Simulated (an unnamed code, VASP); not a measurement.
# AlRu: VASP beside the unnamed code, part 2 of 2

One calculation is typed for both programs; each brings its own data sets. How far apart do they land? The cell is taken from a series of runs on this material, whose earlier steps may have relaxed, scaled, displaced or heated it; both programs get it as it stands.

VASP 6.6.1 and the unnamed code.

So far: The structure; VASP: zone-centre phonons, LDA.

## (3) the unnamed code: zone-centre phonons, LDA

Level of this step: the unnamed code beside VASP: Kohn-Sham DFT, plane waves, LDA (unnamed code).

The unnamed code runs on its PAW soft_1 files.

The same cell, functional (in two slightly different forms), mesh and smearing now go to the unnamed code, which takes its cutoff from its data sets.

input.yaml

```yaml
crystal:
  lattice:
    - [2.9633484236, 0.0, 0.0]
    - [0.0, 2.9633484236, 0.0]
    - [0.0, 0.0, 2.9241019788]
  atoms:
    - { symbol: Al, position: [0.0, 0.0, 0.0] }
    - { symbol: Ru, position: [0.5, 0.5, 0.5] }
kpoints:
  mp_grid: { grid: [16, 16, 16] }
hamiltonian:
  xc: lda
  pseudopotentials: { kind: paw, paw: { folder: soft_1 }, xc_functional: pbe }
scf:
  occupations: { method: methfessel_paxton, width: 0.2 }
output:
  eigenvalues: true
phonons:
  method: dfpt
```

On the command line:

```
$ dft run input.yaml --threads 4 --pin off --max-ram 10240MiB --backend cpu --events-out ev --progress --plain --runs-dir out
```

Numbers of over 12 decimals in the logs are rounded to 6 here.

The program printed:

```text
zone centre: on kpoints.mp_grid the ground state, and the responses unless they are solved on pairs of k-points, stand on 729 of the mesh's 4096 k-points, reduced under 8 symmetry operations, with k and −k counted as one. Each operation leaves every solved displacement unchanged or reverses it
Engine: dft, aarch64-unknown-linux-gnu
Pseudopotentials: kind: paw
Pseudopotential: Al, paw, valence charge 3, recommended cutoff 420 eV (normal), soft_1/Al.paw
Pseudopotential: Ru, paw, valence charge 16, recommended cutoff 420 eV (normal), soft_1/Ru.paw
Functional definition: SPW92
  exchange = slater_x
  correlation = pw_c
Crystal: 2 atoms, lattice volume = 25.678 Å³
Basis set: ecut = 420 eV, 485 PW (Γ), exchange–correlation on 40×40×40 points (8 copies of the dense FFT grid, shifted against one another)
Bands: 14, of which v1, the nominal top of the filled ones, is band 10 counted from 1 (9 counted from 0)
Symmetry: 16 space group operations
k-points: 729 of 4096 (irreducible under 8 space group operations)
Non-local potential: Al, projectors of the file, l = 0: 2, l = 1: 2, l = 2: 1
Non-local potential: Ru, projectors of the file, l = 0: 3, l = 1: 2, l = 2: 2, l = 3: 1
PAW form: soft (Blöchl's): semilocal exchange-correlation on the pseudo side does not see the compensation charge
PAW frozen core: Al, regenerated for the run's functional, and the local potential with it (the file was generated under x = pbe(κ = 0.804, μ = 0.219515), c = pbe(β = 0.066725))
PAW frozen core: Ru, regenerated for the run's functional, and the local potential with it (the file was generated under x = pbe(κ = 0.804, μ = 0.219515), c = pbe(β = 0.066725))
PAW one-centre angular grid: Al, 110 points (default); XC on 64 Gauss nodes
PAW one-centre angular grid: Ru, 590 points (default); XC on 64 Gauss nodes
Initial density: superposition of atomic densities (chi_scale 0.1, normalization cell, long waves kept (reshape's long-wave potential 0.00 eV rms))
Initial wavefunctions: pseudopotential atomic-orbital guess
Functional: x = slater, c = lda
SCF iter   1: F=—  HF=-6273.552750 eV  |F-HF|=—  |Δ(HF+E_count)|=         —  Δρ=1.17e-1  dr2=4.13e0  ethr=3.10e-3  ⟨swp⟩=4.8  Hψ=49860  notcnv=0
preconditioner: auto → none  [metal: Δε(μ)=0.003 eV  Ē_g=9.079 eV  σ=0.200 eV  W_gap=0.01  n_scr=6 (ndim 8)  ℏωp=24.3 eV  f_vac=0.000  D(μ)=1.33/eV (n_scr^D=18)  sad-step TF]
SCF iter   2: F=—  HF=-6272.859144 eV  |F-HF|=—  |Δ(HF+E_count)|=   6.94e-1  S|Δr|=    0.00e0  Δρ=6.93e-2  dr2=1.51e0  ethr=3.10e-3  ⟨swp⟩=2.9  Hψ=22985  notcnv=0  defer=56
SCF iter   3: F=—  HF=-6272.496770 eV  |F-HF|=—  |Δ(HF+E_count)|=   3.62e-1  S|Δr|=    0.00e0  Δρ=3.97e-3  dr2=4.06e-3  ethr=3.10e-3  ⟨swp⟩=2.1  Hψ=16858  notcnv=0  defer=56
SCF iter   4: F=—  HF=-6272.496289 eV  |F-HF|=—  |Δ(HF+E_count)|=   4.81e-4  S|Δr|=    0.00e0  Δρ=4.85e-4  dr2=1.42e-5  ethr=2.13e-5  ⟨swp⟩=1.3  Hψ=16526  notcnv=0  defer=56
SCF iter   5: F=—  HF=-6272.496300 eV  |F-HF|=—  |Δ(HF+E_count)|=   1.10e-5  S|Δr|=    0.00e0  Δρ=9.52e-5  dr2=1.46e-6  ethr=7.49e-8  ⟨swp⟩=2.2  Hψ=16403  notcnv=0  defer=56
SCF iter   6: F=—  HF=-6272.496300 eV  |F-HF|=—  |Δ(HF+E_count)|=   4.90e-7  S|Δr|=    0.00e0  Δρ=2.81e-5  dr2=1.40e-7  ethr=7.66e-9  ⟨swp⟩=2.1  Hψ=16283  notcnv=0  defer=56
SCF iter   7: F=—  HF=-6272.496300 eV  |F-HF|=—  |Δ(HF+E_count)|=   5.29e-8  S|Δr|=    0.00e0  Δρ=4.30e-6  dr2=3.80e-9  ethr=7.39e-10  ⟨swp⟩=2.4  Hψ=16988  notcnv=0  defer=56
SCF iter   8: F=—  HF=-6272.496300 eV  |F-HF|=—  |Δ(HF+E_count)|=   1.04e-9  S|Δr|=    0.00e0  Δρ=2.55e-7  dr2=1.30e-11  ethr=2.00e-11  ⟨swp⟩=2.6  Hψ=15392  notcnv=0  defer=56
SCF iter   9: F=-6272.496300 eV  HF=-6272.496300 eV  |F-HF|=9.09e-13  |Δ(HF+E_count)|=    0.00e0  S|Δr|=    0.00e0  Δρ=3.51e-8  dr2=2.98e-13  ethr=1.00e-12  ⟨swp⟩=5.3  Hψ=37170  notcnv=0
the search or the solves at the SCF's close seem to have found levels that the self-consistency loop had missed (the run counts 2). By its estimate they hold under 1e-12 electrons; where the run keeps them, the occupations were computed again with them
SCF 1 converged in 9 iterations: F = -6272.496300 eV  dr2 = 2.98e-13
  greatest PAW one-centre occupation: 1.000 electrons in one spin orbital (limit 2), on the Ru atom at site 1 (counted from 0), in its partial waves of l = 0
DFPT response loops at Γ: preconditioner auto → Kerker (q_TF=auto, 2.595 Å⁻¹) (partly filled bands, converged f_vac=0.000); β = 1.00, the filter's whole step (`scf.mixing.beta` (0.50) is not read by the response loops under this deck's `scf.mixing.preconditioner`; to damp them name `kerker` or `kerker_dos`, under which they read `scf.mixing.beta`, and type it under 1.00, their step now; both keys bind the ground state too); Broyden in place of MSR1
SCF converged after 9 iterations
Stability not checked: this state was not tested for a lower state beside it, because cold or Methfessel-Paxton smearing, or corrected tetrahedra, fill the levels in a way that the test cannot read (fill_not_monotonic; see scf.lower_state_search)
Free energy (F): -6272.496300 eV
Harris-Foulkes:  -6272.496300 eV  (|F-HF|=9.09e-13)
Internal energy: -6272.494972 eV  (E = F + TS)
E sigma→0 (E₀):  -6272.495968 eV
Entropy (-TS):   -0.001328 eV (-0.664 meV/atom)
Fermi energy:    16.560557 eV
--- Per-component energies (eV) ---
  E_band       = -112.397160
  E_kinetic    = 490.495288
  E_local      = -1777.604581  (includes V_loc(G=0)·N_el)
  E_nonlocal   = 431.955247
  E_hartree    = 643.094666
  E_xc         = -209.183455
  E_vxc        = -247.531175  (∫ρ·V_xc dr)
  E_paw        = -3829.141961  (= ΣΔE_a)
  E_vpaw       = -295.901909  (= ΣTr[D̂ρ^β])
  E_aug_tail   = 0.000609  (compensation charges beyond the density's cutoff)
  E_ewald      = -2022.738187
  E_core_change = 0.627401  (= ΣΔE_core)
  E_smearing   = -0.001328  (= −TS)
  E_closure    = 0.000000  (closes the sum)
  Σ components = -6272.496300   (vs F -6272.496300, Δ=0.00e0)
--- Band table (eV; the first three rows and the last of 729) ---
  k-point 0: bands = [... 6 lower, 12.7238, 16.6856, 16.7762, 16.7762, 22.6351, 22.6351, 23.0531, 27.7358]
  k-point 1: bands = [... 6 lower, 12.7591, 16.6674, 16.6674, 16.6965, 22.6495, 22.7984, 22.7984, 27.6215]
  k-point 2: bands = [... 6 lower, 12.8481, 16.3824, 16.3824, 16.7277, 21.7480, 23.2471, 23.2471, 27.1169]
  k-point 728: bands = [... 6 lower, 11.7105, 18.2105, 18.3135, 19.2912, 20.7300, 20.7300, 20.8190, 25.3865]
--- Phonons (Γ-DFPT): 4 representative perturbations + reference, on 729 of 4096 k-points (Σ response iterations 12) ---
  k mesh reduced under 8 symmetry operations, with k and −k counted as one. Each operation leaves every solved displacement unchanged or reverses it
  ASR residual: 4.791e-5 → 0.000e0 eV/Å²; symmetrization residual: 4.549e-7 eV/Å²
  ASR residual per site (eV/Å²): 6.67e-6 4.79e-5
  Γ frequencies (cm⁻¹): 0.00 0.00 0.00 325.34 328.57 328.57
  non-analytic LO–TO correction: not included (Born effective charges unavailable; polar crystals: no LO–TO splitting at Γ)
```

It took 23 s on 4 threads of Arm Neoverse V1, shared host; peak memory 0.93 GiB.

The column dr2 measures how far the density is from self-consistency, as an energy; F and HF (Harris–Foulkes) agree once it is small.

## (4) Comparison

Known differences besides the potentials themselves: the two LDA forms differ slightly; the data sets hold 19 valence electrons in the unnamed code (on its PAW soft_1 files) and 17 in VASP; the cutoff is 420 eV in the unnamed code and 500 eV in VASP; VASP's log shows a relativistic correction to its local exchange, the unnamed code's none. Total energies have different zeros and are not compared.

Compared:

| quantity | unnamed code | VASP | difference |
| --- | --- | --- | --- |
| optical mode 1 (cm⁻¹) | 325.3 | 328.1 | -0.84 % |
| optical mode 2 to 3 (cm⁻¹) | 328.6 | 331.4 | -0.84 % |

Modes are paired by rising frequency, not by their patterns, so a pair may set unlike modes beside each other; they are those without the splitting of longitudinal modes.

## (5) Outcome

| Property | Result |
| --- | --- |
| r.m.s. difference of the optical zone-centre modes, each program's sorted by frequency (zone-centre phonons, LDA) | 2.8 cm⁻¹ |
| difference in optical mode 2 to 3 (zone-centre phonons, LDA) | -0.8 % |

**Reading.** The r.m.s. difference of the optical zone-centre modes, each program's sorted by frequency is 2.8 cm⁻¹ (zone-centre phonons, LDA). The data sets hold unlike numbers of valence electrons (19 in the unnamed code and 17 in VASP), so part of the differences may come from the potentials. Among the rows given in per cent, the largest difference of the zone-centre phonons, LDA pair is in optical mode 2 to 3, -0.8 %. How closely two codes agree says nothing of how well the functional describes the real material.

[Lines on the potential files, build, host, timing and source positions are cut from VASP's logs without a mark.]

[Logs are printed without paths, hosts, clocks, repeated set-up lines and the standing remarks that a program may print on its own settings, such as how far it seeks lower states.]

[Hosts, paths, dates, database ids (printed as entryN), source tags and the programs' standing remarks are cut or masked in the printed files.]

[VASP runs that did not converge can be left out without a line of their own.]
